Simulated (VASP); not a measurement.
# Li3Al (P-1) in VASP: single point with PBEsol

Aim: the single point of Li3Al with PBEsol.

All numbers are computed with VASP 6.6.1; they aren't measurements. Logs are shortened: lines on timing, memory, paths and dates and some standing lists are left out, and cuts for length are marked.

**1. The cell of the first run**

The typed cell holds 4 atoms: a = 5.245 Å, b = 5.000 Å, c = 5.185 Å, α = 137.57°, β = 135.81°, γ = 62.01°.

**2. Single point, PBEsol (strained and its atoms moved)**

INCAR reads:

```
SYSTEM = Li3Al
ALGO = Normal ; EDIFF = 1E-6
ENCUT = 520 ; GGA = PS
ISIF = 2 ; ISMEAR = 0
LASPH = .TRUE. ; LCHARG = .FALSE.
LREAL = .FALSE. ; LWAVE = .FALSE.
NBANDS = 14 ; NELM = 100
PREC = Accurate ; SIGMA = 0.1
```

KPOINTS reads:

```
k-points
0
G
  10 12 14
  0 0 0
```

POSCAR reads:

```
Li3Al
1.0
   -1.8948995638      2.0006000218      4.4628788444
    1.7191451874     -1.8474700904      4.3159299644
    1.9689399424      1.9215104690     -4.3944588214
Li Al
3 1
Direct
    0.7483642578      0.2385003883      0.4927306451
    0.2516357422      0.7614996117      0.5072693549
    0.5000000000      0.5000000000      0.0000000000
    0.0000000000      0.0000000000      0.0000000000
```

Potentials or basis: VASP PAW PBE potentials, release 64 (Li_sv, Al).

Run with:

```
$ cat potpaw_PBE.64/Li_sv/POTCAR potpaw_PBE.64/Al/POTCAR > POTCAR
$ mpirun -np 1 vasp_std > vasp.out
```

OUTCAR:

```text
SYSTEM = Li3Al
   EDIFF = 1E-6
   ENCUT = 520
   GGA = PS
   ISIF = 2
   ISMEAR = 0
   LASPH = .TRUE.
   LREAL = .FALSE.
   NELM = 100
   PREC = Accurate

 ion  position               nearest neighbor table
   1  0.748  0.239  0.493-   2 2.59   4 2.85   4 2.87   4 2.92   4 2.98
   2  0.252  0.761  0.507-   1 2.59   4 2.85   4 2.87   4 2.92   4 2.98
   3  0.500  0.500  0.000-   4 2.64   4 2.64   4 2.74   4 2.74
   4  0.000  0.000  0.000-   3 2.64   3 2.64   3 2.74   3 2.74   2 2.85   1 2.85   2 2.87   1 2.87
                             2 2.92   1 2.92   1 2.98   2 2.98

  LATTYP: Found a triclinic cell.
 ALAT       =     3.9234059157
 B/A-ratio  =     1.3988953808
 C/A-ratio  =     1.3368561437
 COS(alpha) =     0.0285106142
 COS(beta)  =     0.3893224791
 COS(gamma) =     0.7407671506

  Lattice vectors:

 A1 = (  -0.0740403786,  -3.9221104908,  -0.0684200230)
 A2 = (  -3.7621255084,  -3.9961508694,   0.0101088340)
 A3 = (   1.8948995638,  -2.0006000218,  -4.4628788444)

Analysis of symmetry for initial positions (statically):
=====================================================================
 Subroutine PRICEL returns:
 Original cell was already a primitive cell.

 Routine SETGRP: Setting up the symmetry group for a
 triclinic supercell.

 Subroutine GETGRP returns: Found  2 space group operations
 (whereof  2 operations were pure point group operations)
 out of a pool of  2 trial point group operations.

The static configuration has the point symmetry S_2 .

Analysis of symmetry for dynamics (positions and initial velocities):
=====================================================================
 Subroutine PRICEL returns:
 Original cell was already a primitive cell.

 Routine SETGRP: Setting up the symmetry group for a
 triclinic supercell.

 Subroutine GETGRP returns: Found  2 space group operations
 (whereof  2 operations were pure point group operations)
 out of a pool of  2 trial point group operations.

The dynamic configuration has the point symmetry S_2 .

 Subroutine INISYM returns: Found  2 space group operations
 (whereof  2 operations are pure point group operations),
 and found     1 'primitive' translations

----------------------------------------------------------------------------------------

                                     Primitive cell

  volume of cell :      63.4217

  direct lattice vectors                    reciprocal lattice vectors
    -1.894899564  2.000600022  4.462878844    -0.002751003  0.253107545  0.109440606
     1.719145187 -1.847470090  4.315929964     0.273833928 -0.007254332  0.119519446
     1.968939942  1.921510469 -4.394458821     0.266146689  0.249923634  0.000968885

  length of vectors
     5.245029302  4.999585720  5.184611395     0.275768460  0.298868773  0.365098372

  position of ions in fractional coordinates (direct lattice)
     0.748364258  0.238500388  0.492730645
     0.251635742  0.761499612  0.507269355
     0.500000000  0.500000000  1.000000000
     0.000000000  0.000000000  0.000000000

  ion indices of the primitive-cell ions
   primitive index   ion index
                 1           1
                 2           2
                 3           3
                 4           4

----------------------------------------------------------------------------------------

 KPOINTS: k-points

Automatic generation of k-mesh.
 Grid dimensions read from file:
 generate k-points for:   10   12   14

 Generating k-lattice:

  Cartesian coordinates                     Fractional coordinates (reciprocal lattice)
    -0.000275100  0.025310754  0.010944061     0.100000000  0.000000000  0.000000000
     0.022819494 -0.000604528  0.009959954    -0.000000000  0.083333333  0.000000000
     0.019010478  0.017851688  0.000069206    -0.000000000  0.000000000  0.071428571

  Length of vectors
     0.027576846  0.024905731  0.026078455

  Shift w.r.t. Gamma in fractional coordinates (k-lattice)
     0.000000000  0.000000000  0.000000000

 Subroutine IBZKPT returns following result:
 ===========================================

 Found    844 irreducible k-points:

 Following reciprocal coordinates:
            Coordinates               Weight
  0.000000  0.000000  0.000000      1.000000
  0.100000 -0.000000  0.000000      2.000000
  0.200000 -0.000000  0.000000      2.000000
  0.300000 -0.000000  0.000000      2.000000
  0.400000  0.000000  0.000000      2.000000
  0.500000  0.000000  0.000000      1.000000
[... 16 lines left out ...]
 -0.400000  0.166667 -0.000000      2.000000
 -0.300000  0.166667 -0.000000      2.000000
 [... further k-points ...]
   k-points           NKPTS =    844   k-points in BZ     NKDIM =    844   number of bands    NBANDS=     14
   number of dos      NEDOS =    301   number of ions     NIONS =      4
   total plane-waves  NPLWV =  64000
   dimension x,y,z NGX =    40 NGY =   40 NGZ =   40
   dimension x,y,z NGXF=    80 NGYF=   80 NGZF=   80
   ions per type =               3   1
   NGX,Y,Z   is equivalent  to a cutoff of  12.68, 13.30, 12.83 a.u.
   NGXF,Y,Z  is equivalent  to a cutoff of  25.36, 26.60, 25.65 a.u.
 SYSTEM =  Li3Al
   PREC   = accura    normal or accurate (medium, high low for compatibility)
   ISTART =      0    job   : 0-new  1-cont  2-samecut
   ICHARG =      2    charge: 1-file 2-atom 10-const
   ISPIN  =      1    spin polarized calculation?
   LNONCOLLINEAR =      F non collinear calculations
   LSORBIT =      F    spin-orbit coupling
   LASPH  =      T    aspherical Exc in radial PAW
   ENCUT  =  520.0 eV  38.22 Ry    6.18 a.u.   9.75  9.30  9.64*2*pi/ulx,y,z
   NELM   =    100;   NELMIN=  2; NELMDL= -5     # of ELM steps
   EDIFF  = 0.1E-05   stopping-criterion for ELM
   LREAL  =      F    real-space projection
   EDIFFG = 0.1E-04   stopping-criterion for IOM
   NSW    =      0    number of steps for IOM
   IBRION =     -1    ionic relax: 0-MD 1-quasi-New 2-CG
   NFREE  =      0    steps in history (QN), initial steepest desc. (CG)
   ISIF   =      2    stress and relaxation
   ISYM   =      2    0-nonsym 1-usesym 2-fastsym
   POTIM  = 0.5000    time-step for ionic-motion
   TEBEG  =    0.0;   TEEND  =   0.0 temperature during run
   PSTRESS=    0.0 pullay stress
   NELECT =      12.0000    total number of electrons
   NUPDOWN=      -1.0000    fix difference up-down
   EMIN   =  10.00;   EMAX   =-10.00  energy-range for DOS
   EFERMI =   0.00;   METHOD = LEGACY
   ISMEAR =     0;   SIGMA  =   0.10  broadening in eV -4-tet -1-fermi 0-gaus
   EFERMI_NEDOS =   21; number of points for ismear=-14 and -15
   IALGO  =     38    algorithm
   IMIX   =      4    mixing-type and parameters
     AMIX     =   0.40;   BMIX     =  1.00
     AMIX_MAG =   1.60;   BMIX_MAG =  1.00
  volume/ion in A,a.u.               =      15.86       107.00
  Fermi-wavevector in a.u.,A,eV,Ry     =   0.939844  1.776048 12.018123  0.883307
  Thomas-Fermi vector in A             =   2.067197
   LORBIT       =      0    0 simple, 1 ext, 2 COOP (PROOUT), +10 PAW based schemes
   GGA     = PS    functional components
   LHFCALC =     F    Hartree Fock is set to
   AEXX    =    0.0000 exact exchange contribution
   IVDW    =     0    specifies the selected vdW correction
   LEPSILON=     F    determine dielectric tensor
   LRPA    =     F    only Hartree local field effects (RPA)
 non-spin polarized calculation
 Gauss-broadening in eV      SIGMA  =   0.10
  energy-cutoff  :      520.00
  volume of cell :       63.42
 maximum number of plane-waves:      1726
   NGX = 19   NGY = 19   NGZ = 19

 number of electron      11.9999999 magnetization

 Free energy of the ion-electron system (eV)
  ---------------------------------------------------
  ext. energy  EPLUGINS =         0.00000000
  ---------------------------------------------------
  free energy    TOTEN  =       -10.21410664 eV

  energy without entropy =      -10.20806615  energy(sigma->0) =      -10.21108640

 E-fermi :   2.7538     XC(G=0):  -8.4241

 val. band max:        2.7536043585   @ k =  -0.3000   0.1667  -0.0000
 cond. band min:       2.7541462445   @ k =  -0.3000   0.1667   0.5000
 fundamental gap:      0.0005418859
 Fermi energy:         2.7538335948

 k-point     1 :       0.0000    0.0000    0.0000
  band No.  band energies     occupation
      1     -42.4706      2.00000
      2     -42.4286      2.00000
      3     -42.3858      2.00000
      4      -3.5700      2.00000
      5       2.1190      2.00000
      6       4.8186      0.00000
      7       5.3150      0.00000
      8       5.9334      0.00000
      9       6.2339      0.00000
     10       6.9295      0.00000
     11       7.3674      0.00000
     12       7.8987      0.00000
     13      10.3547      0.00000
     14      13.0197      0.00000

 k-point     2 :       0.1000   -0.0000    0.0000
  band No.  band energies     occupation
      1     -42.4698      2.00000
      2     -42.4279      2.00000
      3     -42.3870      2.00000
      4      -3.4927      2.00000
      5       2.1094      2.00000
      6       3.9398      0.00000
      7       5.5128      0.00000
      8       5.7237      0.00000
      9       5.9359      0.00000
     10       7.4402      0.00000
     11       7.7670      0.00000
     12       8.7599      0.00000
     13      10.4278      0.00000
     14      12.0951      0.00000
[... 343 lines left out ...]
      1     -42.4627      2.00000
      2     -42.4143      2.00000
      3     -42.4064      2.00000
      4      -2.2954      2.00000
      5       0.7819      2.00000
      6       2.4658      1.99995
      7       3.7109      0.00000
      8       4.9979      0.00000
      9       6.0811      0.00000
     10       7.7128      0.00000
     11       8.6929      0.00000
     12      11.4854      0.00000
     13      12.0370      0.00000
     14      12.6100      0.00000

 k-point    24 :      -0.3000    0.1667   -0.0000
  band No.  band energies     occupation
      1     -42.4645      2.00000
      2     -42.4190      2.00000
      3     -42.4003      2.00000
      4      -2.7106      2.00000
      5       1.7399      2.00000
      6       2.7536      1.00259
      7       3.7491      0.00000
      8       4.7492      0.00000
      9       5.7695      0.00000
     10       7.0725      0.00000
     11       8.9941      0.00000
     12      11.7100      0.00000
     13      12.4738      0.00000
     14      13.1400      0.00000

 [... further k-points ...]

------------------------ aborting loop because EDIFF is reached ----------------------------------------

  FORCE on cell =-STRESS in cart. coord.  units (eV):
  Direction    XX          YY          ZZ          XY          YZ          ZX
  --------------------------------------------------------------------------------------
  -------------------------------------------------------------------------------------
  Total        0.4864613      0.8798003      0.1939905     -0.7370410     -0.3892880      0.5252701
  in kB       12.2891199     22.2257586      4.9006422    -18.6193337     -9.8343015     13.2695181
  external PRESSURE =      13.1385069 kB  Pullay stress =       0.0000000 kB

 VOLUME and BASIS-vectors are now :
 -----------------------------------------------------------------------------
  energy-cutoff  :      520.00
  volume of cell :       63.42
      direct lattice vectors                 reciprocal lattice vectors
    -1.894899564  2.000600022  4.462878844    -0.002751003  0.253107545  0.109440606
     1.719145187 -1.847470090  4.315929964     0.273833928 -0.007254332  0.119519446
     1.968939942  1.921510469 -4.394458821     0.266146689  0.249923634  0.000968885

 POSITION                                       TOTAL-FORCE (eV/Angst)
 -----------------------------------------------------------------------------------
     -0.03790      2.00334      2.20393         0.116064     -0.022352      0.008007
      1.83109      0.07130      2.18042        -0.116064      0.022352     -0.008007
     -0.08788      0.07656      4.38940         0.000000      0.000000      0.000000
      0.00000      0.00000      0.00000         0.000000      0.000000      0.000000
 -----------------------------------------------------------------------------------
    total drift:                                0.000000     -0.000000      0.000000

  FREE ENERGIE OF THE ION-ELECTRON SYSTEM (eV)
  ---------------------------------------------------
  free  energy   TOTEN  =       -10.2141066399 eV

  energy  without entropy=      -10.2080661514  energy(sigma->0) =      -10.21108640
```

Run time: 11 min. Hardware: 1 thread of Intel Xeon Platinum 8259CL at 2.50GHz (Skylake/Cascade Lake), shared host; peak memory 0.71 GiB.

What came out:

```
Free energy            : -10.2141 eV
Largest force          : 0.118 eV/Å
Band gap on the k mesh : zero (bands 6 and 7 overlap by 3.16 eV)
```

Forces in eV/Å, atoms in the order of the input:
```
Li   0.116 -0.022  0.008
Li  -0.116  0.022 -0.008
Li   0.000  0.000  0.000
Al   0.000  0.000  0.000
```

Caveat: the cell differs from its parent crystal (strained and its atoms moved); the cutoff is under 1.25 times the usual one of these potentials, so pressure, stress and relaxed cells hold a basis-set (Pulay) error; the PAW data sets were made with another functional, which shifts forces and pressure a little.
